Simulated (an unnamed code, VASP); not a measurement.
# TiO2: VASP beside the unnamed code

Aim: how closely do two programs agree when they are given the same cell, functional and k mesh? The cell is taken from a series of runs on this material, whose earlier steps may have relaxed, scaled, displaced or heated it; both programs get it as it stands.

Method: plane waves, with VASP 6.6.1 beside it; LDA, in the unnamed code.

**1. The starting structure**

The structure is tetragonal, space group I4/m (No. 87). Conventional cell: a = 8.702 Å, b = 8.702 Å, c = 3.775 Å, α = 90.00°, β = 90.00°, γ = 90.00°. Ti has 6 O at 1.80 to 2.26 Å nearest. Nearest to O lie 4 Ti at 1.95 to 2.26 Å. Nearest to O lie 2 Ti at 1.80 to 1.81 Å. Farther neighbours and most contacts between anions are not listed.

**2. VASP: single point, LDA**

A single point takes one fixed geometry, so differences don't come from the geometry; what else differs is listed under the comparison.

Lines of VASP's logs that name or quote its potential files are left out.

INCAR reads:

```
SYSTEM = TiO2
PREC = Accurate
ENCUT = 520
EDIFF = 1E-06
NELM = 120
ISMEAR = 0
SIGMA = 0.01
LREAL = .FALSE.
ALGO = Normal
GGA = CA
NBANDS = 60
LASPH = .TRUE.
LORBIT = 11
LWAVE = .FALSE.
LCHARG = .FALSE.
ISIF = 2
GGA_COMPAT = .FALSE.
EFERMI = MIDGAP
KPAR = 2
```

POSCAR reads:

```
TiO2
1.0
   -4.3507577183      4.3507577183      1.8875555959
    4.3507577183     -4.3507577183      1.8875555959
    4.3507577183      4.3507577183     -1.8875555959
Ti O
4 8
Direct
    0.2922817000      0.0028552500      0.2951369500
    0.0028552500      0.7077183000      0.7105735400
    0.9971447500      0.2922817000      0.2894264600
    0.7077183000      0.9971447500      0.7048630500
    0.4988638200      0.1507847200      0.6496485400
    0.1616620100      0.8403974000      0.0020594200
    0.1507847100      0.5011361800      0.6519208900
    0.1596025900      0.1616620100      0.3212646100
    0.8403974000      0.8383379900      0.6787353900
    0.8492152800      0.4988638200      0.3480791100
    0.8383379900      0.1596025900      0.9979405800
    0.5011361800      0.8492152900      0.3503514600
```

KPOINTS reads:

```
Automatic mesh
0
Gamma
6 6 6
0 0 0
```

The projector-augmented-wave data sets are Ti_sv and O (LDA family, release 64).

Started as:

```sh
> mpirun -np 2 vasp_std
```

Numbers of over 12 decimals in the logs are rounded to 6 here.

Output:

```text
[banner, memory and clock lines left out]
running    2 mpi-ranks, on    1 nodes
 distrk:  each k-point on    1 cores,    2 groups
 distr:  one band on    1 cores,    1 groups

 POSCAR found type information on POSCAR TiO
 POSCAR found :  2 types and      12 ions
 LDA part: xc-table for (Slater(with rela. corr.)+CA(PZ))
 , standard interpolation
 POSCAR, INCAR and KPOINTS ok, starting setup
 FFT: planning ... GRIDC
 FFT: planning ... GRID_SOFT
 FFT: planning ... GRID
 WAVECAR not read
 entering main loop
       N       E                     dE             d eps       ncg     rms          rms(c)
DAV:   1     0.147810687030E+04    0.14781E+04   -0.48190E+04  4424   0.185E+03
DAV:   2     0.157178954641E+03   -0.13209E+04   -0.12545E+04  4408   0.575E+02
DAV:   3    -0.126667767517E+03   -0.28385E+03   -0.27590E+03  5540   0.235E+02
DAV:   4    -0.148263301217E+03   -0.21596E+02   -0.21551E+02  6488   0.689E+01
DAV:   5    -0.149576747373E+03   -0.13134E+01   -0.13129E+01  6664   0.139E+01    0.454E+01
DAV:   6    -0.118863706658E+03    0.30713E+02   -0.21064E+02  6316   0.977E+01    0.190E+01
DAV:   7    -0.117640735950E+03    0.12230E+01   -0.41995E+01  6124   0.381E+01    0.123E+01
DAV:   8    -0.116964546916E+03    0.67619E+00   -0.46363E+00  5936   0.153E+01    0.434E+00
DAV:   9    -0.116969668298E+03   -0.51214E-02   -0.76395E-01  5880   0.466E+00    0.157E+00
DAV:  10    -0.116979745812E+03   -0.10078E-01   -0.24840E-01  5732   0.331E+00    0.707E-01
DAV:  11    -0.116972809529E+03    0.69363E-02   -0.23711E-02  5744   0.925E-01    0.466E-01
DAV:  12    -0.116969921494E+03    0.28880E-02   -0.28285E-02  6040   0.880E-01    0.162E-01
DAV:  13    -0.116969703482E+03    0.21801E-03   -0.26757E-03  5584   0.267E-01    0.583E-02
DAV:  14    -0.116969740876E+03   -0.37394E-04   -0.53314E-04  5888   0.149E-01    0.294E-02
DAV:  15    -0.116969735861E+03    0.50156E-05   -0.66793E-05  6072   0.470E-02    0.781E-03
DAV:  16    -0.116969737248E+03   -0.13877E-05   -0.14375E-05  4872   0.176E-02    0.547E-03
DAV:  17    -0.116969737029E+03    0.21922E-06   -0.22924E-06  3288   0.112E-02
   1 F= -.11696974E+03 E0= -.11696974E+03  d E =0.000000E+00
```

Hardware: 2 MPI ranks of AMD EPYC 7R43 (Zen 3), shared host.

OUTCAR, selected parts (step 2):

```text
ion  position               nearest neighbor table
   1  0.292  0.003  0.295-   8 1.80   6 1.81  10 1.95  10 1.95   5 2.21  12 2.26
   2  0.003  0.708  0.711-   6 1.80   9 1.81   5 1.95   5 1.95   7 2.21  10 2.26
   3  0.997  0.292  0.289-  11 1.80   8 1.81  12 1.95  12 1.95  10 2.21   7 2.26
   4  0.708  0.997  0.705-   9 1.80  11 1.81   7 1.95   7 1.95  12 2.21   5 2.26
   5  0.499  0.151  0.650-   2 1.95   2 1.95   1 2.21   4 2.26
   6  0.162  0.840  0.002-   2 1.80   1 1.81
   7  0.151  0.501  0.652-   4 1.95   4 1.95   2 2.21   3 2.26
   8  0.160  0.162  0.321-   1 1.80   3 1.81
   9  0.840  0.838  0.679-   4 1.80   2 1.81
  10  0.849  0.499  0.348-   1 1.95   1 1.95   3 2.21   2 2.26
  11  0.838  0.160  0.998-   3 1.80   4 1.81
  12  0.501  0.849  0.350-   3 1.95   3 1.95   4 2.21   1 2.26

  LATTYP: Found a body centered tetragonal cell.
 ALAT       =     8.7015154366
 C/A-ratio  =     0.4338452560

 Subroutine GETGRP returns: Found  8 space group operations
 (whereof  8 operations were pure point group operations)

The static configuration has the point symmetry C_4h.

 Found     36 irreducible k-points:

   k-points           NKPTS =     36   k-points in BZ     NKDIM =     36   number of bands    NBANDS=     60

   dimension x,y,z NGX =    48 NGY =   48 NGZ =   48
   dimension x,y,z NGXF=    96 NGYF=   96 NGZF=   96

   ENCUT  =  520.0 eV  38.22 Ry    6.18 a.u.  11.97 11.97 11.97*2*pi/ulx,y,z

   NELECT =      96.0000    total number of electrons

 k-points in reciprocal lattice and weights: Automatic mesh
   0.00000000  0.00000000  0.00000000       0.005
   0.16666667  0.00000000  0.00000000       0.037
   0.33333333  0.00000000  0.00000000       0.037
   0.50000000  0.00000000  0.00000000       0.019
   0.16666667  0.16666667  0.00000000       0.037
   0.33333333  0.16666667  0.00000000       0.037
  -0.16666667 -0.33333333  0.00000000       0.037
   0.50000000  0.16666667  0.00000000       0.037
  -0.16666667  0.50000000  0.00000000       0.037
[...]
-0.33333333 -0.33333333  0.33333333       0.009
   0.50000000  0.50000000  0.50000000       0.005

 average (electrostatic) potential at core
       1 -77.6043       2 -77.6043       3 -77.6043       4 -77.6043       5 -72.0780
       6 -71.9973       7 -72.0780       8 -71.9973       9 -71.9973      10 -72.0780
      11 -71.9973      12 -72.0780

 E-fermi :   3.5082

 k-point     1 :       0.0000    0.0000    0.0000
  band No.  band energies     occupation
    ...
     44       1.6002      2.00000
     45       1.8152      2.00000
     46       1.8152      2.00000
     47       1.8185      2.00000
     48       2.0472      2.00000
     49       4.2591      0.00000
     50       5.7069      0.00000
     51       5.7069      0.00000
     52       5.7672      0.00000
     53       6.1146      0.00000
    ...

 k-point     2 :       0.1667    0.0000    0.0000
  band No.  band energies     occupation
    ...
     44       1.3904      2.00000
     45       1.4384      2.00000
     46       2.0082      2.00000
     47       2.0484      2.00000
     48       2.1468      2.00000
     49       4.9086      0.00000
     50       5.6453      0.00000
     51       5.6594      0.00000
     52       5.6776      0.00000
     53       6.0400      0.00000
    ...

 k-point     3 :       0.3333    0.0000    0.0000
  band No.  band energies     occupation
    ...
     44       1.5673      2.00000
     45       1.6826      2.00000
     46       2.0851      2.00000
     47       2.1496      2.00000
     48       2.2594      2.00000
     49       5.5572      0.00000
     50       5.7582      0.00000
     51       5.7604      0.00000
     52       5.8335      0.00000
     53       5.9473      0.00000
    ...

  Total       -5.9983505     -5.9983505     -5.8237043     -0.0000000      0.0000000      0.0000000
  in kB      -67.2438974    -67.2438974    -65.2860444     -0.0000004      0.0000000      0.0000000
  external PRESSURE =     -66.5912798 kB  Pullay stress =       0.0000000 kB

  energy-cutoff  :      520.00
  volume of cell :      142.92
      direct lattice vectors                 reciprocal lattice vectors
    -4.350757718  4.350757718  1.887555596     0.000000000  0.114922511  0.264892860
     4.350757718 -4.350757718  1.887555596     0.114922511  0.000000000  0.264892860
     4.350757718  4.350757718 -1.887555596     0.114922511  0.114922511  0.000000000

 POSITION                                       TOTAL-FORCE (eV/Angst)
 -----------------------------------------------------------------------------------
      0.02485      2.54329      0.00000         0.016774     -0.054410      0.000000
      6.15822      0.02484      0.00000         0.054410      0.016774      0.000000
     -1.80746      4.32591      1.88756        -0.054410     -0.016774     -0.000000
      4.32591      1.80746      1.88756        -0.016774      0.054410      0.000000
      1.31206      4.34087     -0.00000        -0.064341      0.004316     -0.000000
      2.96197     -2.94405      1.88756        -0.009729     -0.046651     -0.000000
      4.36064      1.31206      0.00000        -0.004316     -0.064341     -0.000000
      1.40670      1.38878     -0.00000        -0.046651      0.009729     -0.000000
      2.94405      2.96197      1.88756         0.046651     -0.009729     -0.000000
     -0.00989      3.03870      1.88756         0.004316      0.064341      0.000000
      1.38878      7.29481      0.00000         0.009729      0.046651      0.000000
      3.03870      0.00989      1.88756         0.064341     -0.004316      0.000000
 -----------------------------------------------------------------------------------
    total drift:                               -0.000074      0.000073      0.000055

  FREE ENERGIE OF THE ION-ELECTRON SYSTEM (eV)
  ---------------------------------------------------
  free  energy   TOTEN  =      -116.9697370292 eV

  energy  without entropy=     -116.9697370292  energy(sigma->0) =     -116.96973703

 total charge
# of ion       s       p       d       tot
------------------------------------------
    1        2.236   6.294   1.845  10.375
    2        2.236   6.294   1.845  10.375
    3        2.236   6.294   1.845  10.375
    4        2.236   6.294   1.845  10.375
    5        1.553   3.485   0.000   5.038
    6        1.572   3.452   0.000   5.024
    7        1.553   3.485   0.000   5.038
    8        1.572   3.452   0.000   5.024
    9        1.572   3.452   0.000   5.024
   10        1.553   3.485   0.000   5.038
   11        1.572   3.452   0.000   5.024
   12        1.553   3.485   0.000   5.038
--------------------------------------------------
tot         21.444  52.922   7.380  81.746

[... 3 further parts left out ...]
```

The run ends at a pressure of -6.66 GPa, with forces up to 0.064 eV/Å.

**3. The unnamed code: single point, LDA**

The unnamed code runs on its PAW soft_1 files.

The same cell, functional (in two slightly different forms) and mesh now go to the unnamed code, which takes its cutoff from its data sets.

input.yaml reads:

```yaml
crystal:
  lattice:
    - [-4.3507577183, 4.3507577183, 1.8875555959]
    - [4.3507577183, -4.3507577183, 1.8875555959]
    - [4.3507577183, 4.3507577183, -1.8875555959]
  atoms:
    - { symbol: Ti, position: [0.2922817, 0.00285525, 0.29513695] }
    - { symbol: Ti, position: [0.00285525, 0.7077183, 0.71057354] }
    - { symbol: Ti, position: [0.99714475, 0.2922817, 0.28942646] }
    - { symbol: Ti, position: [0.7077183, 0.99714475, 0.70486305] }
    - { symbol: O, position: [0.49886382, 0.15078472, 0.64964854] }
    - { symbol: O, position: [0.16166201, 0.8403974, 0.00205942] }
    - { symbol: O, position: [0.15078471, 0.50113618, 0.65192089] }
    - { symbol: O, position: [0.15960259, 0.16166201, 0.32126461] }
    - { symbol: O, position: [0.8403974, 0.83833799, 0.67873539] }
    - { symbol: O, position: [0.84921528, 0.49886382, 0.34807911] }
    - { symbol: O, position: [0.83833799, 0.15960259, 0.99794058] }
    - { symbol: O, position: [0.50113618, 0.84921529, 0.35035146] }
kpoints:
  mp_grid: { grid: [6, 6, 6] }
hamiltonian:
  xc: lda
  pseudopotentials: { kind: paw, paw: { folder: soft_1 }, xc_functional: pbe }
scf:
  occupations: { method: fixed }
  n_extra_bands: 97
output:
  optics: { e_range: [0, 25], de: 0.1, sigma: 0.2 }
```

Started as:

```sh
> dft run input.yaml --threads 3 --pin off --max-ram 92160MiB --backend cuda --events-out ev --progress --plain --runs-dir out --devices 1 --max-vram 13GiB
```

Output:

```text
scf.n_extra_bands = 97 over 48 filled bands (N_el = 96.0): the run solves 145 bands
GPUs: using 1 of 1 available (devices: 1).
Engine: dft, x86_64-unknown-linux-gnu
Pseudopotentials: kind: paw
Pseudopotential: Ti, paw, valence charge 12, recommended cutoff 420 eV (normal), soft_1/Ti.paw
Pseudopotential: O, paw, valence charge 6, recommended cutoff 420 eV (normal), soft_1/O.paw
Functional definition: SPW92
  exchange = slater_x
  correlation = pw_c
device memory: the entry about to start is reckoned to put 6.5 GiB on a device that reports 48.4 GiB free (of which the cap on the GPU budget leaves the run 13.0 GiB)
GPU FFT provider: cuFFT
GPU libraries: cuBLAS 13.8.2, cuFFT 12.4.0, cuSOLVER 12.3.4
Crystal: 12 atoms, lattice volume = 142.919 Å³
Basis set: ecut = 420 eV, 2795 PW (Γ)
Bands: 145, of which v1, the nominal top of the filled ones, is band 48 counted from 1 (47 counted from 0)
Symmetry: 8 space group operations
Space group: I4/m (ITA 87), of the structure as read, at distance tolerance 5.2e-5 Å
k-points: 36 of 216
Non-local potential: Ti, projectors of the file, l = 0: 3, l = 1: 2, l = 2: 3, l = 3: 1
Non-local potential: O, projectors of the file, l = 0: 2, l = 1: 2, l = 2: 1
PAW form: soft (Blöchl's): semilocal exchange-correlation on the pseudo side does not see the compensation charge
PAW frozen core: Ti, regenerated for the run's functional, and the local potential with it (the file was generated under x = pbe(κ = 0.804, μ = 0.219515), c = pbe(β = 0.066725))
PAW frozen core: O, regenerated for the run's functional, and the local potential with it (the file was generated under x = pbe(κ = 0.804, μ = 0.219515), c = pbe(β = 0.066725))
PAW one-centre angular grid: Ti, 590 points (default); XC on 64 Gauss nodes
PAW one-centre angular grid: O, 110 points (default); XC on 64 Gauss nodes
Initial density: superposition of atomic densities (chi_scale 0.1, normalization cell, long waves kept (reshape's long-wave potential 0.09 eV rms))
Initial wavefunctions: pseudopotential atomic-orbital guess
GPU buffer pool allocated for 91125 grid points (all kernels)
GPU transforms: local potential and band sums: pruned to the plane-wave sphere, on 45×45×45
Functional: x = slater, c = lda
SCF iter   1: F=—  HF=-14261.280907 eV  |F-HF|=—  |Δ(HF+E_count)|=         —  Δρ=5.03e-2  dr2=4.38e0  ethr=3.10e-3  ⟨swp⟩=4.0  Hψ=17609  notcnv=0  defer=3316
preconditioner: auto → Resta (q_TF=auto, 2.553 Å⁻¹)  ε∞=1.8  [insulator: Δε(μ)=1.144 eV  Ē_g=27.947 eV  n_scr=44 (ndim 8)  ℏωp=24.8 eV  f_vac=0.049  ε∞_Penn≈1.8]
SCF iter   2: F=—  HF=-14260.460788 eV  |F-HF|=—  |Δ(HF+E_count)|=   8.20e-1  Δρ=3.28e-2  dr2=1.30e0  ethr=3.10e-3  ⟨swp⟩=1.9  Hψ=6113  notcnv=0  defer=3377
SCF iter   3: F=—  HF=-14260.435334 eV  |F-HF|=—  |Δ(HF+E_count)|=   2.55e-2  Δρ=2.83e-2  dr2=1.18e0  ethr=1.36e-3  ⟨swp⟩=2.0  Hψ=3441  notcnv=0  defer=3283
SCF iter   4: F=—  HF=-14260.265138 eV  |F-HF|=—  |Δ(HF+E_count)|=   1.70e-1  Δρ=8.16e-3  dr2=1.10e-1  ethr=1.23e-3  ⟨swp⟩=1.1  Hψ=5753  notcnv=0  defer=3301
SCF iter   5: F=—  HF=-14260.255210 eV  |F-HF|=—  |Δ(HF+E_count)|=   9.93e-3  Δρ=4.37e-3  dr2=1.94e-2  ethr=1.14e-4  ⟨swp⟩=2.1  Hψ=3215  notcnv=0  defer=3375
SCF iter   6: F=—  HF=-14260.253156 eV  |F-HF|=—  |Δ(HF+E_count)|=   2.05e-3  Δρ=1.02e-3  dr2=1.16e-3  ethr=2.02e-5  ⟨swp⟩=2.0  Hψ=3054  notcnv=0  defer=3417
SCF iter   7: F=—  HF=-14260.253756 eV  |F-HF|=—  |Δ(HF+E_count)|=   5.99e-4  Δρ=2.22e-4  dr2=6.24e-5  ethr=1.21e-6  ⟨swp⟩=2.0  Hψ=2893  notcnv=0  defer=3418
SCF iter   8: F=—  HF=-14260.252834 eV  |F-HF|=—  |Δ(HF+E_count)|=   9.22e-4  Δρ=2.65e-5  dr2=1.08e-6  ethr=6.50e-8  ⟨swp⟩=2.0  Hψ=2976  notcnv=0  defer=3256
SCF iter   9: F=—  HF=-14260.253392 eV  |F-HF|=—  |Δ(HF+E_count)|=   5.59e-4  Δρ=1.00e-5  dr2=1.28e-7  ethr=1.12e-9  ⟨swp⟩=2.0  Hψ=3530  notcnv=0  defer=3256
SCF iter  10: F=—  HF=-14260.253392 eV  |F-HF|=—  |Δ(HF+E_count)|=   3.84e-8  Δρ=1.94e-6  dr2=4.29e-9  ethr=1.34e-10  ⟨swp⟩=2.0  Hψ=3530  notcnv=0  defer=3256
SCF iter  11: F=—  HF=-14260.253392 eV  |F-HF|=—  |Δ(HF+E_count)|=   2.34e-9  Δρ=5.07e-7  dr2=3.11e-10  ethr=4.46e-12  ⟨swp⟩=2.0  Hψ=2748  notcnv=0  defer=3256
SCF iter  12: F=—  HF=-14260.253392 eV  |F-HF|=—  |Δ(HF+E_count)|=  2.29e-10  Δρ=7.23e-7  dr2=8.69e-10  ethr=1.00e-12  ⟨swp⟩=2.0  Hψ=2972  notcnv=0  defer=3256
SCF iter  13: F=—  HF=-14260.253392 eV  |F-HF|=—  |Δ(HF+E_count)|=  1.40e-10  Δρ=1.15e-7  dr2=2.44e-11  ethr=1.00e-12  ⟨swp⟩=2.0  Hψ=2769  notcnv=0  defer=3256
SCF iter  14: F=-14260.253392 eV  HF=-14260.253392 eV  |F-HF|=1.82e-12  |Δ(HF+E_count)|=  1.82e-12  Δρ=2.04e-8  dr2=4.75e-13  ethr=1.00e-12  ⟨swp⟩=12.6  Hψ=37770  notcnv=0
SCF 1 converged in 14 iterations: F = -14260.253392 eV  dr2 = 4.75e-13
  greatest PAW one-centre occupation: 0.998 electrons in one spin orbital (limit 2), on the Ti atom at site 3 (counted from 0), in its partial waves of l = 0
device memory: the entry about to start is reckoned to put 0.1 GiB on a device that reports 48.4 GiB free (of which the cap on the GPU budget leaves the run 13.0 GiB)
Optics k sum: 0 of 36 k-points
Optics k sum: 2 of 36 k-points
[...]
Optics k sum: 36 of 36 k-points
device memory: the entry about to start is reckoned to put 0.1 GiB on a device that reports 40.4 GiB free (of which the cap on the GPU budget leaves the run 13.0 GiB)
SCF converged after 14 iterations
Free energy (F): -14260.253392 eV
Harris-Foulkes:  -14260.253392 eV  (|F-HF|=1.82e-12)
Internal energy: -14260.253392 eV  (E = F + TS)
E sigma→0 (E₀):  -14260.253392 eV
Fermi energy:    6.373398 eV
--- Per-component energies (eV) ---
  E_band       = -994.290387
  E_kinetic    = 2450.257222
  E_local      = -8204.985323  (includes V_loc(G=0)·N_el)
  E_nonlocal   = 681.172199
  E_hartree    = 3211.120519
  E_xc         = -1022.882949
  E_vxc        = -1303.199159  (∫ρ·V_xc dr)
  E_paw        = -5179.717834  (= ΣΔE_a)
  E_vpaw       = -1039.782376  (= ΣTr[D̂ρ^β])
  E_aug_tail   = 0.006016  (compensation charges beyond the density's cutoff)
  E_ewald      = -6197.302418
  E_core_change = 2.079174  (= ΣΔE_core)
  E_smearing   = -0.000000  (= −TS)
  E_closure    = -0.000000  (closes the sum)
  Σ components = -14260.253392   (vs F -14260.253392, Δ=0.00e0)
--- Band table (eV; the first three rows and the last of 36) ---
  k-point 0: bands = [... 44 lower, 5.4317, 5.4317, 5.4364, 5.6664, 7.9001, 9.3442, 9.3442, 9.4082, ... 93 higher]
  k-point 1: bands = [... 44 lower, 5.2982, 5.4002, 5.4548, 5.7261, 8.0119, 9.2654, 9.2817, 9.3964, ... 93 higher]
  k-point 2: bands = [... 44 lower, 5.2000, 5.3886, 5.4564, 5.7246, 8.3027, 9.0792, 9.1076, 9.5238, ... 93 higher]
  k-point 35: bands = [... 44 lower, 5.1344, 5.2095, 5.2095, 6.3734, 9.1711, 9.1711, 9.2219, 9.4182, ... 93 higher]
```

The job ended after 74 s (1 × NVIDIA H100 80GB HBM3 (shared by up to 6 runs) with 3 threads of AMD EPYC 7R13 (Zen 3), shared host; peak memory 3.2 GiB).

Reading the cycles: dr2 is the Hartree energy of the density residual (eV), the measure of convergence; HF is the Harris–Foulkes estimate of the energy, which meets the free energy F at convergence.

**4. Comparison**

Known differences besides the potentials themselves: the two LDA forms differ slightly; fixed occupations in the unnamed code, narrow Gaussian smearing in VASP; the cutoff is 420 eV in the unnamed code and 520 eV in VASP; VASP's log shows a relativistic correction to its local exchange, the unnamed code's none. Total energies have different zeros and are not compared.

Compared:

```csv
quantity,unnamed code,VASP,difference
gap on the k mesh (eV),1.527,1.502,+0.025
```

A gap on the mesh is an upper bound, since the band edges may lie between its points.

**5. Results**

| Item | Value |
| --- | --- |
| difference in gap on the k mesh (single point, LDA) | 0.025 eV |

What this shows: The difference in gap on the k mesh is 0.025 eV (single point, LDA), within the 0.08 eV picked in this series as the mark of a large difference. Such differences can come from data sets, numerical settings and the points named under the comparisons, not from the functional's error against experiment.

[Lines on the potential files, build, host, timing and source positions are cut from VASP's logs without a mark.]

[Logs are printed without paths, hosts, clocks, repeated set-up lines and the standing remarks that a program may print on its own settings, such as how far it seeks lower states.]

[Hosts, paths, dates, database ids (printed as entryN), source tags and the programs' standing remarks are cut or masked in the printed files.]

[VASP runs that did not converge can be left out without a line of their own.]
